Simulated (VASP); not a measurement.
# KNa3H4 (P1) in VASP: further runs

KNa3H4 is run at these levels: r2SCAN; tasks: single point.

All numbers are computed with VASP 6.6.1; they aren't measurements. Logs are shortened: lines on timing, memory, paths and dates and some standing lists are left out, and cuts for length are marked.

### 1 The cell of the first run

The typed cell holds 8 atoms: a = 5.064 Å, b = 5.064 Å, c = 5.064 Å, α = 90.00°, β = 90.00°, γ = 90.00°.

### 2 Single point, r2SCAN

The input, POSCAR:

```
KNa3H4
1.0
    5.0637180000      0.0000000000      0.0000000000
    0.0000000000      5.0637180000      0.0000000000
    0.0000000000      0.0000000000      5.0637180000
K Na H
1 3 4
Direct
    0.4995985163      0.4916118947      0.4876432692
   -0.0191136236      0.0142091246      0.5082133326
    0.0083102969      0.5083800085     -0.0098686380
    0.4935217561     -0.0096593057      0.0401519200
   -0.0985224691     -0.0907100277     -0.0676145473
    0.3930536811      0.5030894295     -0.0066990302
    0.5694148055      0.0007071879      0.4305421431
    0.0030594121      0.3988849695      0.5839385211
```

The input, INCAR.step1:

```
SYSTEM = KNa3H4
  PREC = Accurate
  ENCUT = 520
  ISMEAR = -1
  SIGMA = 0.19
  LREAL = .False.
  LASPH = .True.
  NELM = 60
  NBANDS = 27
  GGA = PE
  ALGO = Normal
  EDIFF = 1E-4
  LWAVE = .True.
  LCHARG = .False.
```

The input, INCAR.step2:

```
SYSTEM = KNa3H4
  PREC = Accurate
  ENCUT = 520
  EDIFF = 1E-6
  ISMEAR = -1
  SIGMA = 0.19
  LREAL = .False.
  LASPH = .True.
  NELM = 60
  ALGO = Normal
  ISIF = 2
  LWAVE = .False.
  LCHARG = .True.
  METAGGA = R2SCAN
  LMIXTAU = .True.
  LELF = .True.
  LVHAR = .True.
  NBANDS = 27
  ISTART = 1
```

The input, KPOINTS:

```
Automatic mesh
0
Gamma
  4 4 4
  0 0 0
```

Potentials or basis: VASP PAW PBE potentials, release 64 (K_sv, Na_pv, H).

Started as:

```
cat potpaw_PBE.64/K_sv/POTCAR potpaw_PBE.64/Na_pv/POTCAR potpaw_PBE.64/H/POTCAR > POTCAR
cp INCAR.step1 INCAR
mpirun -np 1 vasp_std > vasp.out
cp INCAR.step2 INCAR
mpirun -np 1 vasp_std > vasp.out
```

OUTCAR:

```text
SYSTEM = KNa3H4
   PREC = Accurate
   ENCUT = 520
   EDIFF = 1E-6
   ISMEAR = -1
   LREAL = .False.
   LASPH = .True.
   NELM = 60
   ISIF = 2
   METAGGA = R2SCAN
   ISTART = 1

 ion  position               nearest neighbor table
   1  0.500  0.492  0.488-
   2  0.981  0.014  0.508-
   3  0.008  0.508  0.990-
   4  0.494  0.990  0.040-
   5  0.901  0.909  0.932-
   6  0.393  0.503  0.993-
   7  0.569  0.001  0.431-
   8  0.003  0.399  0.584-

  LATTYP: Found a simple cubic cell.
 ALAT       =     5.0637180000

  Lattice vectors:

 A1 = (   5.0637180000,   0.0000000000,   0.0000000000)
 A2 = (   0.0000000000,   5.0637180000,   0.0000000000)
 A3 = (   0.0000000000,   0.0000000000,   5.0637180000)

Analysis of symmetry for initial positions (statically):
=====================================================================
 Subroutine PRICEL returns:
 Original cell was already a primitive cell.

 Routine SETGRP: Setting up the symmetry group for a
 simple cubic supercell.

 Subroutine GETGRP returns: Found  1 space group operations
 (whereof  1 operations were pure point group operations)
 out of a pool of 48 trial point group operations.

The static configuration has the point symmetry C_1 .

Analysis of symmetry for dynamics (positions and initial velocities):
=====================================================================
 Subroutine PRICEL returns:
 Original cell was already a primitive cell.

 Routine SETGRP: Setting up the symmetry group for a
 simple cubic supercell.

 Subroutine GETGRP returns: Found  1 space group operations
 (whereof  1 operations were pure point group operations)
 out of a pool of 48 trial point group operations.

The dynamic configuration has the point symmetry C_1 .

 Subroutine INISYM returns: Found  1 space group operations
 (whereof  1 operations are pure point group operations),
 and found     1 'primitive' translations

----------------------------------------------------------------------------------------

                                     Primitive cell

  volume of cell :     129.8400

  direct lattice vectors                    reciprocal lattice vectors
     5.063718000  0.000000000  0.000000000     0.197483351  0.000000000  0.000000000
[... 94 lines left out ...]
   LSORBIT =      F    spin-orbit coupling
   LASPH  =      T    aspherical Exc in radial PAW
   ENCUT  =  520.0 eV  38.22 Ry    6.18 a.u.   9.42  9.42  9.42*2*pi/ulx,y,z
   NELM   =     60;   NELMIN=  2; NELMDL=  0     # of ELM steps
   EDIFF  = 0.1E-05   stopping-criterion for ELM
   LREAL  =      F    real-space projection
   EDIFFG = 0.1E-04   stopping-criterion for IOM
   NSW    =      0    number of steps for IOM
   IBRION =     -1    ionic relax: 0-MD 1-quasi-New 2-CG
   NFREE  =      0    steps in history (QN), initial steepest desc. (CG)
   ISIF   =      2    stress and relaxation
   ISYM   =      2    0-nonsym 1-usesym 2-fastsym
   POTIM  = 0.5000    time-step for ionic-motion
   TEBEG  =    0.0;   TEEND  =   0.0 temperature during run
   PSTRESS=    0.0 pullay stress
   NELECT =      34.0000    total number of electrons
   NUPDOWN=      -1.0000    fix difference up-down
   EMIN   =  10.00;   EMAX   =-10.00  energy-range for DOS
   EFERMI =   0.00;   METHOD = LEGACY
   ISMEAR =    -1;   SIGMA  =   0.19  broadening in eV -4-tet -1-fermi 0-gaus
   EFERMI_NEDOS =   21; number of points for ismear=-14 and -15
   IALGO  =     38    algorithm
   IMIX   =      4    mixing-type and parameters
     AMIX     =   0.40;   BMIX     =  1.00
     AMIX_MAG =   1.60;   BMIX_MAG =  1.00
  volume/ion in A,a.u.               =      16.23       109.53
  Fermi-wavevector in a.u.,A,eV,Ry     =   1.047366  1.979234 14.925246  1.096975
  Thomas-Fermi vector in A             =   2.182243
   LORBIT       =      0    0 simple, 1 ext, 2 COOP (PROOUT), +10 PAW based schemes
   METAGGA = R2SCAN    functional components
   LHFCALC =     F    Hartree Fock is set to
   AEXX    =    0.0000 exact exchange contribution
   IVDW    =     0    specifies the selected vdW correction
   LEPSILON=     F    determine dielectric tensor
   LRPA    =     F    only Hartree local field effects (RPA)
 non-spin polarized calculation
  energy-cutoff  :      520.00
  volume of cell :      129.84
 maximum number of plane-waves:      3532
 NGX is ok and might be reduce to    40
   NGX = 19   NGY = 19   NGZ = 19

 number of electron      34.0000009 magnetization

 Free energy of the ion-electron system (eV)
  ---------------------------------------------------
  ext. energy  EPLUGINS =         0.00000000
  ---------------------------------------------------
  free energy    TOTEN  =       -31.56750859 eV

  energy without entropy =      -31.56726411  energy(sigma->0) =      -31.56738635

 E-fermi :   0.4991     XC(G=0):  -7.8526

 val. band max:       -1.2474410436   @ k =   0.5000   0.0000   0.0000
 cond. band min:       2.0445133680   @ k =   0.5000   0.5000   0.5000
 fundamental gap:      3.2919544116
 Fermi energy:         0.4990951868

 k-point     1 :       0.0000    0.0000    0.0000
  band No.  band energies     occupation
      1     -31.1430      2.00000
      2     -24.7690      2.00000
      3     -24.7515      2.00000
      4     -24.7431      2.00000
      5     -24.6534      2.00000
      6     -24.6396      2.00000
[... 709 lines left out ...]
     26       8.6082      0.00000
     27       8.7889      0.00000

 [... further k-points ...]
[... 5 lines left out ...]
  --------------------------------------------------------------------------------------
  -------------------------------------------------------------------------------------
  Total        2.6064014      2.1228490      2.3429010     -0.0344688      0.2610288      0.3461969
  in kB       32.1620223     26.1951659     28.9105249     -0.4253322      3.2209976      4.2719402
  external PRESSURE =      29.0892377 kB  Pullay stress =       0.0000000 kB

 VOLUME and BASIS-vectors are now :
 -----------------------------------------------------------------------------
  energy-cutoff  :      520.00
  volume of cell :      129.84
      direct lattice vectors                 reciprocal lattice vectors
     5.063718000  0.000000000  0.000000000     0.197483351  0.000000000  0.000000000
     0.000000000  5.063718000  0.000000000     0.000000000  0.197483351  0.000000000
     0.000000000  0.000000000  5.063718000     0.000000000  0.000000000  0.197483351

 POSITION                                       TOTAL-FORCE (eV/Angst)
 -----------------------------------------------------------------------------------
      2.52983      2.48938      2.46929         0.096478      0.168168      0.384310
      4.96693      0.07195      2.57345         0.027873     -0.563394      0.075989
      0.04208      2.57429      5.01375        -0.654195     -0.211249     -0.023178
      2.49905      5.01481      0.20332        -0.119191     -0.027604     -0.748299
      4.56483      4.60439      4.72134         0.374799      0.315276      0.318347
      1.99031      2.54750      5.02980         0.815530     -0.129497      0.151041
      2.88336      0.00358      2.18014        -0.524084     -0.136918      0.375335
      0.01549      2.01984      2.95690        -0.017210      0.585218     -0.533545
 -----------------------------------------------------------------------------------
    total drift:                                0.027615      0.027012     -0.008845

  FREE ENERGIE OF THE ION-ELECTRON SYSTEM (eV)
  ---------------------------------------------------
  free  energy   TOTEN  =       -31.5675085917 eV

  energy  without entropy=      -31.5672641074  energy(sigma->0) =      -31.56738635
```

OSZICAR.step1:

```text
N       E                     dE             d eps       ncg     rms          rms(c)
DAV:   1     0.302195889401E+03    0.30220E+03   -0.16776E+04  1944   0.127E+03
DAV:   2     0.195106832766E+01   -0.30024E+03   -0.28759E+03  1947   0.372E+02
DAV:   3    -0.207775822251E+02   -0.22729E+02   -0.22615E+02  3063   0.109E+02
DAV:   4    -0.214293572436E+02   -0.65178E+00   -0.64877E+00  2893   0.167E+01
DAV:   5    -0.214541378161E+02   -0.24781E-01   -0.24774E-01  3108   0.192E+00    0.834E+00
DAV:   6    -0.193880267851E+02    0.20661E+01   -0.14492E+00  2334   0.568E+00    0.494E+00
DAV:   7    -0.188539995276E+02    0.53403E+00   -0.17392E+00  2667   0.491E+00    0.218E+00
DAV:   8    -0.188961425750E+02   -0.42143E-01   -0.16056E-01  2382   0.231E+00    0.416E-01
DAV:   9    -0.188931106920E+02    0.30319E-02   -0.95157E-03  2637   0.620E-01    0.224E-01
DAV:  10    -0.188945410459E+02   -0.14304E-02   -0.53171E-03  2103   0.418E-01    0.621E-02
DAV:  11    -0.188946294793E+02   -0.88433E-04   -0.33519E-04  2216   0.125E-01
   1 F= -.18894629E+02 E0= -.18894235E+02  d E =-.788760E-03
```

Run time: 2.9 min. Hardware: 1 thread of Intel Xeon 6975P-C (Granite Rapids), shared host; peak memory 0.32 GiB.

What came out:

```
Free energy            : -31.5675 eV
Pressure               : 2.9 GPa
Largest force          : 0.839 eV/Å
Band gap on the k mesh : 3.29 eV, indirect (least direct gap 3.83 eV)
```

Forces in eV/Å, atoms in the order of the input:
```
K    0.096  0.168  0.384
Na   0.028 -0.563  0.076
Na  -0.654 -0.211 -0.023
Na  -0.119 -0.028 -0.748
H    0.375  0.315  0.318
H    0.816 -0.129  0.151
H   -0.524 -0.137  0.375
H   -0.017  0.585 -0.534
```

Stress tensor (GPa, compression positive):
```
 3.22 -0.04  0.43
-0.04  2.62  0.32
 0.43  0.32  2.89
```

Caveat: the PAW data sets were made with another functional, which shifts forces and pressure a little.

### 3 Single point, r2SCAN

This run uses another cell than the first one, of 16.27 Å³/atom, 1.002 times its volume.

The input, POSCAR:

```
KNa3H4
1.0
    5.0674620000      0.0000000000      0.0000000000
    0.0000000000      5.0674620000      0.0000000000
    0.0000000000      0.0000000000      5.0674620000
K Na H
1 3 4
Direct
    0.5004876208      0.4949424386      0.4847357513
   -0.0117514448      0.0066143565      0.5076355777
    0.0071047400      0.5043970729     -0.0079300052
    0.4943668053     -0.0061859369      0.0336695174
   -0.0948650429     -0.0860375470     -0.0981236761
    0.3813605312      0.4856792217      0.0381611150
    0.5618802864      0.0317575149      0.3722569602
    0.0174854789      0.4102580345      0.6098269706
```

The input, INCAR.step1:

```
SYSTEM = KNa3H4
PREC = Accurate
ENCUT = 520
ISMEAR = -1
SIGMA = 0.19
LREAL = .FALSE.
LASPH = .TRUE.
NELM = 80
NBANDS = 27
GGA = PE
ALGO = Normal
EDIFF = 1E-4
LWAVE = .TRUE.
LCHARG = .FALSE.
```

The input, INCAR.step2:

```
SYSTEM = KNa3H4
PREC = Accurate
ENCUT = 520
EDIFF = 1E-6
ISMEAR = -1
SIGMA = 0.19
LREAL = .FALSE.
LASPH = .TRUE.
NELM = 80
ALGO = Normal
ISIF = 2
LWAVE = .FALSE.
LCHARG = .FALSE.
METAGGA = R2SCAN
LMIXTAU = .TRUE.
NBANDS = 27
ISTART = 1
```

The input, KPOINTS:

```
regular mesh
0
G
  4 4 4
  0 0 0
```

Potentials or basis: VASP PAW PBE potentials, release 64 (K_sv, Na_pv, H).

Started as:

```
cat potpaw_PBE.64/K_sv/POTCAR potpaw_PBE.64/Na_pv/POTCAR potpaw_PBE.64/H/POTCAR > POTCAR
cp INCAR.step1 INCAR
mpirun -np 1 vasp_std > vasp.out
cp INCAR.step2 INCAR
mpirun -np 1 vasp_std > vasp.out
```

It took 2.8 min on 1 thread of Intel Xeon 6975P-C (Granite Rapids), shared host; peak memory 0.32 GiB.

Results (log left out):

```
Free energy            : -31.1160 eV
Pressure               : 3.9 GPa
Largest force          : 1.783 eV/Å
Band gap on the k mesh : 3.14 eV, indirect (least direct gap 3.72 eV)
```

Forces on the atoms (eV/Å):
```
K    0.260  0.327  0.855
Na  -0.068 -0.097 -0.107
Na  -0.793 -0.043  0.112
Na  -0.323 -0.144 -1.748
H    0.204  0.094  0.513
H    0.875 -0.014 -0.389
H    0.005 -0.319  1.684
H   -0.160  0.196 -0.921
```

Stress tensor (GPa, compression positive):
```
 2.62 -0.22  1.22
-0.22  1.85  0.74
 1.22  0.74  7.20
```

Levels at points of the mesh, in eV from the valence-band top:
| k point | band 14 | band 15 | band 16 | band 17 | band 18 | band 19 | band 20 | band 21 |
| --- | --- | --- | --- | --- | --- | --- | --- | --- |
| (0.00, 0.00, 0.00) | -3.45 | -0.86 | -0.63 | -0.25 | 4.70 | 4.86 | 5.05 | 7.16 |
| (0.50, 0.00, 0.00) | -2.39 | -2.15 | -0.48 | 0.00 | 4.15 | 5.19 | 5.30 | 6.53 |
| (0.00, 0.50, 0.00) | -2.28 | -2.20 | -0.41 | -0.20 | 4.41 | 5.35 | 5.55 | 6.06 |
| (0.00, 0.00, 0.50) | -2.38 | -2.09 | -0.37 | -0.24 | 4.84 | 5.09 | 5.48 | 6.08 |
| (0.50, 0.50, 0.00) | -1.77 | -1.53 | -0.86 | -0.71 | 3.65 | 4.54 | 5.74 | 6.44 |
| (0.00, 0.50, 0.50) | -1.62 | -1.36 | -1.23 | -0.71 | 4.26 | 4.78 | 5.32 | 6.12 |
| (0.50, 0.00, 0.50) | -1.87 | -1.58 | -0.83 | -0.49 | 3.60 | 4.69 | 5.90 | 6.00 |
| (0.50, 0.50, 0.50) | -1.28 | -1.09 | -0.90 | -0.64 | 3.14 | 3.36 | 3.43 | 5.37 |

Caveat: the PAW data sets were made with another functional, which shifts forces and pressure a little. A k mesh can miss the band edges.

(Continued in part 2 of 2.)
